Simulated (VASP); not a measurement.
Input of a VASP 6.6.1 run:

The input INCAR:

```
SYSTEM = VW
PREC = Accurate
ENCUT = 520
EDIFF = 1E-7
ISMEAR = 0
SIGMA = 0.1
LREAL = .FALSE.
LASPH = .TRUE.
NELM = 150
ALGO = Fast
ISIF = 2
LWAVE = .FALSE.
LCHARG = .FALSE.
ISPIN = 2
MAGMOM = 2 0
LORBIT = 11
LMAXMIX = 4
GGA = PE
NBANDS = 24
```

Contents of KPOINTS:

```
Automatic mesh
0
G
  6 6 4
  0 0 0
```

File POSCAR:

```
VW
1.0
    1.5450453300     -2.2194217362      0.0000000000
    1.5450453300      2.2194217362      0.0000000000
    0.0000000000      0.0000000000      4.2714039101
V W
1 1
Direct
    0.0000000000      0.0000000000      0.0000000000
    0.5000000000      0.5000000000      0.5000000000
```

Potentials or basis: VASP PAW PBE potentials, release 64 (V_sv, W_sv).

Run with:

```sh
$ cat potpaw_PBE.64/V_sv/POTCAR potpaw_PBE.64/W_sv/POTCAR > POTCAR
$ mpirun -np 1 vasp_std > vasp.out
```

(1) Predict the pressure.

(2) Predict the net moment.

## Answers

(1) 3.6 GPa.

(2) 0.00 μB per cell.

Caveat: the k mesh is coarse (spacing up to 0.41 Å⁻¹), so the values aren't converged.

The PBE single point behind this (2 atoms in its input) took 63 s of wall time on one MPI rank of Intel Xeon Platinum 8259CL (Skylake/Cascade Lake). The host was shared, so the time is rough.
